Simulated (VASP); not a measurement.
# TiPt₃: molecular dynamics with a thermostat

TiPt₃, Pm-3m (no. 221), 8 atoms in the cell. PBE, molecular dynamics; PAW potentials Pt, Ti (PBE set).

Ensemble: NVT; Temperature set (K): 600.

## Input

INCAR:
```
SYSTEM = TiPt3
GGA = PE ; PREC = Normal
ENCUT = 230 ; EDIFF = 1E-5
NELMIN = 4 ; NELM = 60
ALGO = Fast ; LREAL = Auto
LASPH = .True. ; ISMEAR = -1
SIGMA = 0.05 ; ISYM = 0
LWAVE = .False. ; LCHARG = .False.
IBRION = 0 ; NSW = 80
POTIM = 3.0 ; TEBEG = 600
TEEND = 600 ; ISIF = 2
MDALGO = 1 ; ANDERSEN_PROB = 0.05
RANDOM_SEED = 35590 0 0 ; KPAR = 2
```

KPOINTS:
```
k-points
0
Gamma
  3 3 2
```

POSCAR:
```
TiPt3
1.0
    3.8970000000      0.0000000000      0.0000000000
    0.0000000000      3.8970000000      0.0000000000
    0.0000000000      0.0000000000      7.7940000000
Pt Ti
6 2
Direct
    0.5000000000      0.5000000000      0.0000000000
    0.5000000000      0.5000000000      0.5000000000
    0.5000000000      0.0000000000      0.2500000000
    0.5000000000      0.0000000000      0.7500000000
    0.0000000000      0.5000000000      0.2500000000
    0.0000000000      0.5000000000      0.7500000000
    0.0000000000      0.0000000000      0.0000000000
    0.0000000000      0.0000000000      0.5000000000
```

Commands:
```
cat potpaw_PBE.64/Pt/POTCAR potpaw_PBE.64/Ti/POTCAR > POTCAR
mpirun -np 2 vasp_std > vasp.out
```

## Result

- Mean temperature (K): 448
- Rise of the mean potential energy above the start (meV/atom): 43.3
- Electronic steps per ionic step after the first: 5.1

Course of the run:

| Time (fs) | Temperature (K) | Potential energy less the first (meV/atom) |
|---|---|---|
| 3 | 600 | 0.0 |
| 21 | 461 | 12.2 |
| 39 | 174 | 34.5 |
| 57 | 229 | 43.7 |
| 75 | 462 | 36.8 |
| 93 | 380 | 32.7 |
| 111 | 761 | 41.5 |
| 132 | 556 | 68.8 |
| 150 | 403 | 87.3 |
| 168 | 513 | 62.6 |
| 186 | 474 | 41.3 |
| 204 | 500 | 32.7 |
| 222 | 542 | 41.2 |
| 240 | 356 | 62.3 |

REPORT:
```
MDALGO =   1
         ANDERSEN_PROB =  0.05000000
               SCALING =       0
                 CNEXP =     9.000   14.000
           RANDOM_SEED =             35590                0                0

   original number of atomic DOF:         21
   number of independent constraints:      0
   number of active DOF:                  21

========================================
         MD step No.       1
========================================

  Atomic velocities initialized by STEP_tb

  >Energies
                    E_tot             E_pot             E_kin               EPS                ES
   e_b>   -0.58041135E+02   -0.58584031E+02    0.54289558E+00    0.00000000E+00    0.00000000E+00

  >Temperature
               T_sim     T_inst
   tmprt>    600.000    600.000

  >Thermostat, num. of collisions:                0

           RANDOM_SEED =             35590              102                0

[... steps left out ...]

========================================
         MD step No.      80
========================================

  >Energies
                    E_tot             E_pot             E_kin               EPS                ES
   e_b>   -0.57763733E+02   -0.58085653E+02    0.32191974E+00    0.00000000E+00    0.00000000E+00

  >Temperature
               T_sim     T_inst
   tmprt>    600.000    355.781

  >Thermostat, num. of collisions:                0

           RANDOM_SEED =             35590             5000                0
```

OSZICAR:
```
N       E                     dE             d eps       ncg     rms          rms(c)
DAV:   1     0.321196584231E+03    0.32120E+03   -0.18480E+04   848   0.861E+02
DAV:   2    -0.912893370920E+01   -0.33033E+03   -0.31415E+03   840   0.242E+02
DAV:   3    -0.615651247272E+02   -0.52436E+02   -0.49641E+02  1232   0.744E+01
DAV:   4    -0.645878595050E+02   -0.30227E+01   -0.29747E+01  1056   0.200E+01
DAV:   5    -0.646495612669E+02   -0.61702E-01   -0.61638E-01   928   0.298E+00    0.348E+01
RMM:   6    -0.607804131127E+02    0.38691E+01   -0.26866E+01   818   0.267E+01    0.153E+01
RMM:   7    -0.612233475355E+02   -0.44293E+00   -0.17106E+01   801   0.249E+01    0.156E+01
RMM:   8    -0.588659624970E+02    0.23574E+01   -0.44904E+00   803   0.136E+01    0.572E+00
RMM:   9    -0.585883698077E+02    0.27759E+00   -0.22168E+00   832   0.431E+00    0.149E+00
RMM:  10    -0.588135335421E+02   -0.22516E+00   -0.11141E+00   866   0.405E+00    0.462E+00
RMM:  11    -0.585912249480E+02    0.22231E+00   -0.24488E-01   832   0.254E+00    0.111E+00
RMM:  12    -0.585883480849E+02    0.28769E-02   -0.10999E-01   850   0.110E+00    0.724E-01
[... left out ...]
     77 T=   445. E= -.57763725E+02 F= -.58166161E+02 E0= -.58143770E+02  EK= 0.40244E+00 SP= 0.00E+00 SK= 0.00E+00
     79 T=   383. E= -.57763742E+02 F= -.58110416E+02 E0= -.58089213E+02  EK= 0.34667E+00 SP= 0.00E+00 SK= 0.00E+00
[... last step whole ...]
       N       E                     dE             d eps       ncg     rms          rms(c)
DAV:   1    -0.580856481809E+02    0.24767E-01   -0.50263E-03   856   0.777E-01    0.138E-02
RMM:   2    -0.580856547381E+02   -0.65572E-05   -0.13212E-04   797   0.621E-02    0.191E-02
RMM:   3    -0.580856522296E+02    0.25085E-05   -0.30252E-05   508   0.312E-02    0.669E-03
RMM:   4    -0.580856525539E+02   -0.32431E-06   -0.80270E-06   447   0.157E-02
     80 T=   356. E= -.57763733E+02 F= -.58085653E+02 E0= -.58064983E+02  EK= 0.32192E+00 SP= 0.00E+00 SK= 0.00E+00
```

Limits: 240 fs of 8 atoms are too short for converged averages; the cell is only 3.9 Å across, so each atom moves in step with near copies of itself.

VASP 6.6.1 took 318 s on 2 cores (Intel Xeon 6975P-C (Granite Rapids)), a shared host.
